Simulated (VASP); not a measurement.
**LaRu2: equation of state with PBE**

LaRu2:

```
La Ru
1.0
     0.00000    3.85500    3.85500
     3.85500    0.00000    3.85500
     3.85500    3.85500    0.00000
La Ru
2 4
Cartesian
  5.7825 5.7825 5.7825
  3.8550 3.8550 3.8550
  2.8912 0.9637 2.8912
  2.8912 2.8912 0.9637
  0.9637 2.8912 2.8912
  0.9637 0.9637 0.9637
```

```
Program             : VASP 6.6.1
Task                : equation of state
Functional          : PBE
Potentials or basis : VASP PAW PBE potentials, release 64 (La, Ru_pv)
Cutoff              : 520 eV
k mesh              : 6 × 6 × 6
Occupations         : fermi-dirac, width 0.05 eV
Spin                : no spin polarisation
```

| Property | Result |
| --- | --- |
| Equilibrium volume | 19.12 Å³/atom |
| Bulk modulus | 144 GPa |
| Pressure derivative of the bulk modulus | 4.4 |

Energy against volume, from the lowest point:
```
volume (Å³/atom)  energy (meV/atom)
          17.951              36.02
          18.333              15.74
          18.714               4.02
          19.096               0.00
          19.478               2.90
          19.860              12.00
          20.242              26.67
```

All runs of the series together: 13 min on 1 thread of Intel(R) Xeon(R) Platinum 8488C (Sapphire Rapids), on a shared host.

Spin-orbit coupling is left out, which matters for the levels of La.
